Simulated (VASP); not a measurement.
# GW on CaF2 (Fluorite): a test of the settings

Aim: test the GW correction to the gap of CaF2 (Fluorite). The starting structure is a measured crystal structure from the Crystallography Open Database. Cell and atoms stay as given.

Method: GW on LDA orbitals, with plane waves and PAW data sets made for GW, in VASP 6.6.1.

## (1) Starting point

The structure is cubic, space group Fm-3m (No. 225). Conventional cell: a = 5.462 Å, b = 5.462 Å, c = 5.462 Å, α = 90.00°, β = 90.00°, γ = 90.00°. Ca has 8 F at 2.37 Å nearest. F has 4 Ca at 2.37 Å nearest. Farther neighbours and most contacts between anions are not listed.

As a file:

```xyz
3
Lattice="0.0000 2.7310 2.7310 2.7310 0.0000 2.7310 2.7310 2.7310 0.0000" Properties=species:S:1:pos:R:3 pbc="T T T"
Ca    0.0000    0.0000    0.0000
F     4.0965    4.0965    4.0965
F     1.3655    1.3655    1.3655
```

## (2) G0W0 (response cutoff 100 eV, 4×4×4 mesh)

It reads the orbitals and their derivatives (WAVECAR and WAVEDER) of a run with the empty bands, which follows a ground-state run; neither is shown.

Contents of INCAR:

```
SYSTEM = CaF2
PREC = Accurate
ENCUT = 520
ISMEAR = 0
SIGMA = 0.01
LREAL = .FALSE.
GGA = CA
NBANDS = 96
ALGO = EVGW0
NELMGW = 1
ENCUTGW = 100
NOMEGA = 40
PRECFOCK = Fast
NBANDSGW = 20
LWAVE = .FALSE.
LCHARG = .FALSE.
```

Contents of POSCAR:

```
CaF2
1.0
    0.0000000000      2.7310000000      2.7310000000
    2.7310000000      0.0000000000      2.7310000000
    2.7310000000      2.7310000000      0.0000000000
Ca F
1 2
Direct
    0.0000000000      0.0000000000      0.0000000000
    0.7500000000      0.7500000000      0.7500000000
    0.2500000000      0.2500000000      0.2500000000
```

Contents of KPOINTS:

```
Automatic mesh
0
Gamma
4 4 4
0 0 0
```

The projector-augmented-wave data sets are Ca_sv_GW and F_GW (LDA family, release 64).

Command:

```bash
mpirun -np 4 vasp_std
```

The program printed:

```text
[banner, memory and clock lines left out]
running    4 mpi-ranks, on    1 nodes
 distrk:  each k-point on    4 cores,    1 groups
 distr:  one band on    1 cores,    4 groups

 POSCAR found type information on POSCAR CaF
 POSCAR found :  2 types and       3 ions
|                                                                             |
|           W    W    AA    RRRRR   N    N  II  N    N   GGGG   !!!           |
|           W    W   A  A   R    R  NN   N  II  NN   N  G    G  !!!           |
|           W    W  A    A  R    R  N N  N  II  N N  N  G       !!!           |
|           W WW W  AAAAAA  RRRRR   N  N N  II  N  N N  G  GGG   !            |
|           WW  WW  A    A  R   R   N   NN  II  N   NN  G    G                |
|           W    W  A    A  R    R  N    N  II  N    N   GGGG   !!!           |
|                                                                             |
|     The default for ENCUTGWSOFT is different in this version of VASP.       |
|     please manually set ENCUTGWSOFT =100 in the INCAR file.                 |
|                                                                             |

 LDA part: xc-table for (Slater(with rela. corr.)+CA(PZ))
 , standard interpolation
 found WAVECAR, reading the header
 POSCAR, INCAR and KPOINTS ok, starting setup
 FFT: planning ... GRIDC
 FFT: planning ... GRID_SOFT
 FFT: planning ... GRID
 reading WAVECAR
 the WAVECAR file was read successfully
 initial charge from wavefunction
 available memory per node:    187.67 GB, setting MAXMEM to    192177

 The Fermi energy was updated, please check that it is located mid-gap
 values below the HOMO (VB) or above the LUMO (CB) will cause erroneous energies
 E-fermi :   4.0031

 calculate exact exchange contribution
 the WAVEDER file was read successfully
energies w=
    0.000    0.000    1.490    0.000    2.972    0.000    4.437    0.000
    5.879    0.000    7.293    0.000    8.677    0.000   10.030    0.000
   11.354    0.000   12.651    0.000   13.924    0.000   15.180    0.000
   16.423    0.000   17.660    0.000   18.897    0.000   20.143    0.000
   21.406    0.000   22.694    0.000   24.019    0.000   25.391    0.000
   26.824    0.000   28.334    0.000   29.939    0.000   31.663    0.000
   33.532    0.000   35.581    0.000   37.856    0.000   40.412    0.000
   43.325    0.000   46.697    0.000   50.669    0.000   55.442    0.000
   61.309    0.000   68.723    0.000   78.408    0.000   91.612    0.000
  110.669    0.000  140.515    0.000  193.711    0.000  314.447    0.000
 responsefunction array rank=     100
 LDA part: xc-table for (Slater(with rela. corr.)+CA(PZ))
 , standard interpolation

 min. memory requirement per mpi rank    106.2 MB, per node    424.8 MB

 allocating  10 responsefunctions rank=   100
 shmem allocating  40 responsefunctions rank=   100
 response function shared by NCSHMEM nodes    1
 Doing           10  frequencies on each core in blocks of           40
NQ=   1    0.0000    0.0000    0.0000,
|.........|.........|.........|.........|.........|.........|.........|.........
 performed        159000 updates of chi_q(r,r)
 total number of BLAS operations         10.12 Gflops
NQ=   2    0.2500    0.0000    0.0000,
|.........|.........|.........|.........|.........|.........|.........|.........
 performed        456000 updates of chi_q(r,r)
 total number of BLAS operations         31.64 Gflops
NQ=   3    0.5000    0.0000    0.0000,
|.........|.........|.........|.........|.........|.........|.........|.........
 performed        684000 updates of chi_q(r,r)
 total number of BLAS operations         46.47 Gflops
NQ=   4    0.2500    0.2500    0.0000,
|.........|.........|.........|.........|.........|.........|.........|.........
 performed        955000 updates of chi_q(r,r)
 total number of BLAS operations         61.77 Gflops
NQ=   5    0.5000    0.2500    0.0000,
|.........|.........|.........|.........|.........|.........|.........|.........
 performed       1314000 updates of chi_q(r,r)
 total number of BLAS operations         87.18 Gflops
NQ=   6   -0.2500    0.2500    0.0000,
|.........|.........|.........|.........|.........|.........|.........|.........
 performed       1635000 updates of chi_q(r,r)
 total number of BLAS operations        109.39 Gflops
NQ=   7    0.5000    0.5000    0.0000,
|.........|.........|.........|.........|.........|.........|.........|.........
 performed       1848000 updates of chi_q(r,r)
 total number of BLAS operations        123.85 Gflops
NQ=   8   -0.2500    0.5000    0.2500,
|.........|.........|.........|.........|.........|.........|.........|.........
 performed       2122000 updates of chi_q(r,r)
 total number of BLAS operations        145.84 Gflops
 resolving degeneracies of screened two electron integrals

 calculate QP shifts <psi_nk| G(iteration)W_0 |psi_nk>: iteration 1
 entering main loop
```

Run time: 1.8 min. Hardware: 4 MPI ranks of AMD EPYC 7R43, shared host; peak memory 0.53 GiB; 7 min of CPU time.

The logs omit lines about the potential files and the build; timing stands in the text.

OUTCAR, selected parts (step 2):

```text
ion  position               nearest neighbor table
   1  0.000  0.000  0.000-   2 2.37   2 2.37   2 2.37   2 2.37   3 2.37   3 2.37   3 2.37   3 2.37

  LATTYP: Found a face centered cubic cell.
 ALAT       =     5.4620000000

 Subroutine GETGRP returns: Found 48 space group operations
 (whereof 48 operations were pure point group operations)

The static configuration has the point symmetry O_h .

 Found      8 irreducible k-points:

   k-points           NKPTS =      8   k-points in BZ     NKDIM =     64   number of bands    NBANDS=     96

   dimension x,y,z NGX =    30 NGY =   30 NGZ =   30
   dimension x,y,z NGXF=    60 NGYF=   60 NGZF=   60

   ENCUT  =  520.0 eV  38.22 Ry    6.18 a.u.   7.18  7.18  7.18*2*pi/ulx,y,z

   NELECT =      24.0000    total number of electrons

  energy-cutoff  :      520.00
  volume of cell :       40.74
      direct lattice vectors                 reciprocal lattice vectors
     0.000000000  2.731000000  2.731000000    -0.183083120  0.183083120  0.183083120
     2.731000000  0.000000000  2.731000000     0.183083120 -0.183083120  0.183083120
     2.731000000  2.731000000  0.000000000     0.183083120  0.183083120 -0.183083120

 k-points in reciprocal lattice and weights: Automatic mesh
   0.00000000  0.00000000  0.00000000       0.016
   0.25000000  0.00000000  0.00000000       0.125
   0.50000000  0.00000000  0.00000000       0.062
   0.25000000  0.25000000  0.00000000       0.094
   0.50000000  0.25000000  0.00000000       0.375
  -0.25000000  0.25000000  0.00000000       0.188
   0.50000000  0.50000000  0.00000000       0.047
  -0.25000000  0.50000000  0.25000000       0.094

 E-fermi :   4.0031

 QP shifts <psi_nk| G(iteration)W_0 |psi_nk>: iteration 1
 for sc-GW calculations column KS-energies equals QP-energies in previous step
 and V_xc(KS)=  KS-energies - (<T + V_ion + V_H > + <T+V_H+V_ion>^1  + <V_x>^1)
 k-point   1 :       0.0000    0.0000    0.0000
  band No.  KS-energies  QP-energies   sigma(KS)   V_xc(KS)     V^pw_x(r,r')   Z            occupation Imag(sigma)
    ...
      9      -1.6217      -3.6916     -22.8206     -20.1454     -27.8043       0.7737       2.0000       0.2667
     10       0.2867      -1.6496     -25.0581     -22.5978     -30.1654       0.7870       2.0000       0.2179
     11       0.2867      -1.6496     -25.0581     -22.5978     -30.1654       0.7870       2.0000       0.2179
     12       0.2867      -1.6496     -25.0581     -22.5978     -30.1654       0.7870       2.0000       0.2179
     13       7.4630       9.0130      -8.2791     -10.0550      -5.0658       0.8728       0.0000      -0.1106
     14       9.5836      13.0833     -10.5579     -14.6982      -6.6251       0.8453       0.0000      -0.1526
     15       9.5836      13.0833     -10.5579     -14.6982      -6.6251       0.8453       0.0000      -0.1526
     16      11.7404      15.7606     -13.8589     -18.7441     -10.0287       0.8229       0.0000      -0.1863
    ...

 k-point   2 :       0.2500    0.0000    0.0000
  band No.  KS-energies  QP-energies   sigma(KS)   V_xc(KS)     V^pw_x(r,r')   Z            occupation Imag(sigma)
    ...
      9      -1.1807      -3.2585     -23.2794     -20.6197     -28.2567       0.7812       2.0000       0.2504
     10      -0.3000      -2.2910     -23.9986     -21.4539     -28.9567       0.7824       2.0000       0.2273
     11       0.0225      -1.9300     -24.6834     -22.1897     -29.7508       0.7830       2.0000       0.2224
     12       0.0225      -1.9300     -24.6834     -22.1897     -29.7508       0.7830       2.0000       0.2224
     13       8.7836      10.5549      -9.1821     -11.2276      -6.0668       0.8659       0.0000      -0.1159
     14       9.6965      13.1811     -10.8228     -14.9640      -6.9360       0.8414       0.0000      -0.1543
     15       9.6965      13.1811     -10.8228     -14.9640      -6.9360       0.8414       0.0000      -0.1543
     16      11.3262      15.1750     -13.0598     -17.6842      -9.2181       0.8323       0.0000      -0.1761
    ...

 k-point   3 :       0.5000    0.0000    0.0000
  band No.  KS-energies  QP-energies   sigma(KS)   V_xc(KS)     V^pw_x(r,r')   Z            occupation Imag(sigma)
    ...
      9      -0.7840      -2.8472     -23.6509     -21.0113     -28.6483       0.7817       2.0000       0.2420
     10      -0.7349      -2.7992     -23.4710     -20.8386     -28.3957       0.7842       2.0000       0.2352
     11      -0.3110      -2.3114     -24.4601     -21.8952     -29.5476       0.7799       2.0000       0.2312
     12      -0.3110      -2.3114     -24.4601     -21.8952     -29.5476       0.7799       2.0000       0.2312
     13       9.8061      13.3053     -10.9376     -15.1046      -7.0462       0.8397       0.0000      -0.1573
     14       9.8061      13.3053     -10.9376     -15.1046      -7.0462       0.8397       0.0000      -0.1573
     15      10.1990      13.6879     -11.8153     -15.9470      -7.9808       0.8444       0.0000      -0.1526
     16      10.8469      12.5711      -8.4782     -10.4862      -5.4251       0.8587       0.0000      -0.1366
    ...

 k-point   4 :       0.2500    0.2500    0.0000
  band No.  KS-energies  QP-energies   sigma(KS)   V_xc(KS)     V^pw_x(r,r')   Z            occupation Imag(sigma)
    ...
      9      -1.1297      -3.2092     -22.7952     -20.1436     -27.6480       0.7843       2.0000       0.2447
     10      -0.6323      -2.6239     -23.8496     -21.3002     -28.8504       0.7812       2.0000       0.2380
     11       0.2860      -1.6377     -25.0957     -22.6491     -30.2054       0.7863       2.0000       0.2187
     12       0.2860      -1.6377     -25.0957     -22.6491     -30.2054       0.7863       2.0000       0.2187
     13       8.8927      11.3191     -10.3355     -13.1882      -7.1731       0.8505       0.0000      -0.1255
     14       9.7558      12.3047      -9.5014     -12.4797      -5.8417       0.8558       0.0000      -0.1383
     15      10.0348      13.6718     -10.8494     -15.1871      -6.8078       0.8385       0.0000      -0.1633
     16      10.9841      14.7936     -13.0965     -17.6688      -9.3115       0.8332       0.0000      -0.1679
    ...

[... 4 further parts left out ...]
```

G0W0 (response cutoff 100 eV, 4×4×4 mesh): the quasiparticle gap on this mesh is 10.366 eV, +3.446 eV from the LDA gap on the same points, with 96 bands.

## (3) G0W0 (response cutoff 160 eV, 4×4×4 mesh)

It reads the orbitals and their derivatives (WAVECAR and WAVEDER) of a run with the empty bands, which follows a ground-state run; neither is shown.

Edit INCAR of step 2 so:

```diff
@@ -7,6 +7,6 @@
 GGA = CA
-NBANDS = 96
+NBANDS = 188
 ALGO = EVGW0
 NELMGW = 1
-ENCUTGW = 100
+ENCUTGW = 160
 NOMEGA = 40
```

POSCAR is that of step 2.

KPOINTS is that of step 2.

Command:

```bash
mpirun -np 4 vasp_std
```

The program printed:

```text
[banner, memory and clock lines left out]
running    4 mpi-ranks, on    1 nodes
[...]
|                                                                             |
|           W    W    AA    RRRRR   N    N  II  N    N   GGGG   !!!           |
|           W    W   A  A   R    R  NN   N  II  NN   N  G    G  !!!           |
|           W    W  A    A  R    R  N N  N  II  N N  N  G       !!!           |
|           W WW W  AAAAAA  RRRRR   N  N N  II  N  N N  G  GGG   !            |
|           WW  WW  A    A  R   R   N   NN  II  N   NN  G    G                |
|           W    W  A    A  R    R  N    N  II  N    N   GGGG   !!!           |
|                                                                             |
|     The default for ENCUTGWSOFT is different in this version of VASP.       |
|     please manually set ENCUTGWSOFT =160 in the INCAR file.                 |
|                                                                             |

 LDA part: xc-table for (Slater(with rela. corr.)+CA(PZ))
[...]
total number of BLAS operations        364.46 Gflops
NQ=   4    0.2500    0.2500    0.0000,
|.........|.........|.........|.........|.........|.........|.........|.........
 performed       1944000 updates of chi_q(r,r)
 total number of BLAS operations        503.50 Gflops
NQ=   5    0.5000    0.2500    0.0000,
|.........|.........|.........|.........|.........|.........|.........|.........
 performed       2665000 updates of chi_q(r,r)
 total number of BLAS operations        707.52 Gflops
NQ=   6   -0.2500    0.2500    0.0000,
|.........|.........|.........|.........|.........|.........|.........|.........
 performed       3311000 updates of chi_q(r,r)
 total number of BLAS operations        898.13 Gflops
NQ=   7    0.5000    0.5000    0.0000,
|.........|.........|.........|.........|.........|.........|.........|.........
 performed       3746000 updates of chi_q(r,r)
 total number of BLAS operations       1023.98 Gflops
NQ=   8   -0.2500    0.5000    0.2500,
|.........|.........|.........|.........|.........|.........|.........|.........
 performed       4302000 updates of chi_q(r,r)
 total number of BLAS operations       1201.94 Gflops
 resolving degeneracies of screened two electron integrals

 calculate QP shifts <psi_nk| G(iteration)W_0 |psi_nk>: iteration 1
 entering main loop
[key lines of the parts left out:]
E-fermi :   4.0031
```

Elapsed: 3.5 min, on 4 MPI ranks; peak memory 0.78 GiB; 14 min of CPU time.

Parts of OUTCAR (step 3):

```text
 QP shifts <psi_nk| G(iteration)W_0 |psi_nk>: iteration 1
 for sc-GW calculations column KS-energies equals QP-energies in previous step
 and V_xc(KS)=  KS-energies - (<T + V_ion + V_H > + <T+V_H+V_ion>^1  + <V_x>^1)
 k-point   1 :       0.0000    0.0000    0.0000
  band No.  KS-energies  QP-energies   sigma(KS)   V_xc(KS)     V^pw_x(r,r')   Z            occupation Imag(sigma)
    ...
      9      -1.6217      -3.7653     -22.9264     -20.1454     -27.8043       0.7708       2.0000       0.2637
     10       0.2867      -1.7405     -25.1867     -22.5978     -30.1654       0.7830       2.0000       0.2187
     11       0.2867      -1.7405     -25.1867     -22.5978     -30.1654       0.7830       2.0000       0.2187
     12       0.2867      -1.7405     -25.1867     -22.5978     -30.1654       0.7830       2.0000       0.2187
     13       7.4630       9.0162      -8.2733     -10.0550      -5.0658       0.8717       0.0000      -0.1070
     14       9.5836      12.9528     -10.7128     -14.6982      -6.6251       0.8454       0.0000      -0.1569
     15       9.5836      12.9528     -10.7128     -14.6982      -6.6251       0.8454       0.0000      -0.1569
     16      11.7404      15.5605     -14.0860     -18.7441     -10.0287       0.8201       0.0000      -0.2066
    ...

[... 1 part as in an earlier step ...]

[... 2 further parts left out ...]
[key lines of the parts left out:]
E-fermi :   4.0031
```

G0W0 (response cutoff 160 eV, 4×4×4 mesh): the quasiparticle gap on this mesh is 10.456 eV, +3.536 eV from the LDA gap on the same points, with 188 bands.

(Continued in part 2 of 3.)

[Lines on the potential files, build, host, timing and source positions are cut from VASP's logs without a mark.]

[Logs are printed without paths, hosts, clocks, repeated set-up lines and the standing remarks that a program may print on its own settings, such as how far it seeks lower states.]

[Hosts, paths, dates, database ids (printed as entryN), source tags and the programs' standing remarks are cut or masked in the printed files.]
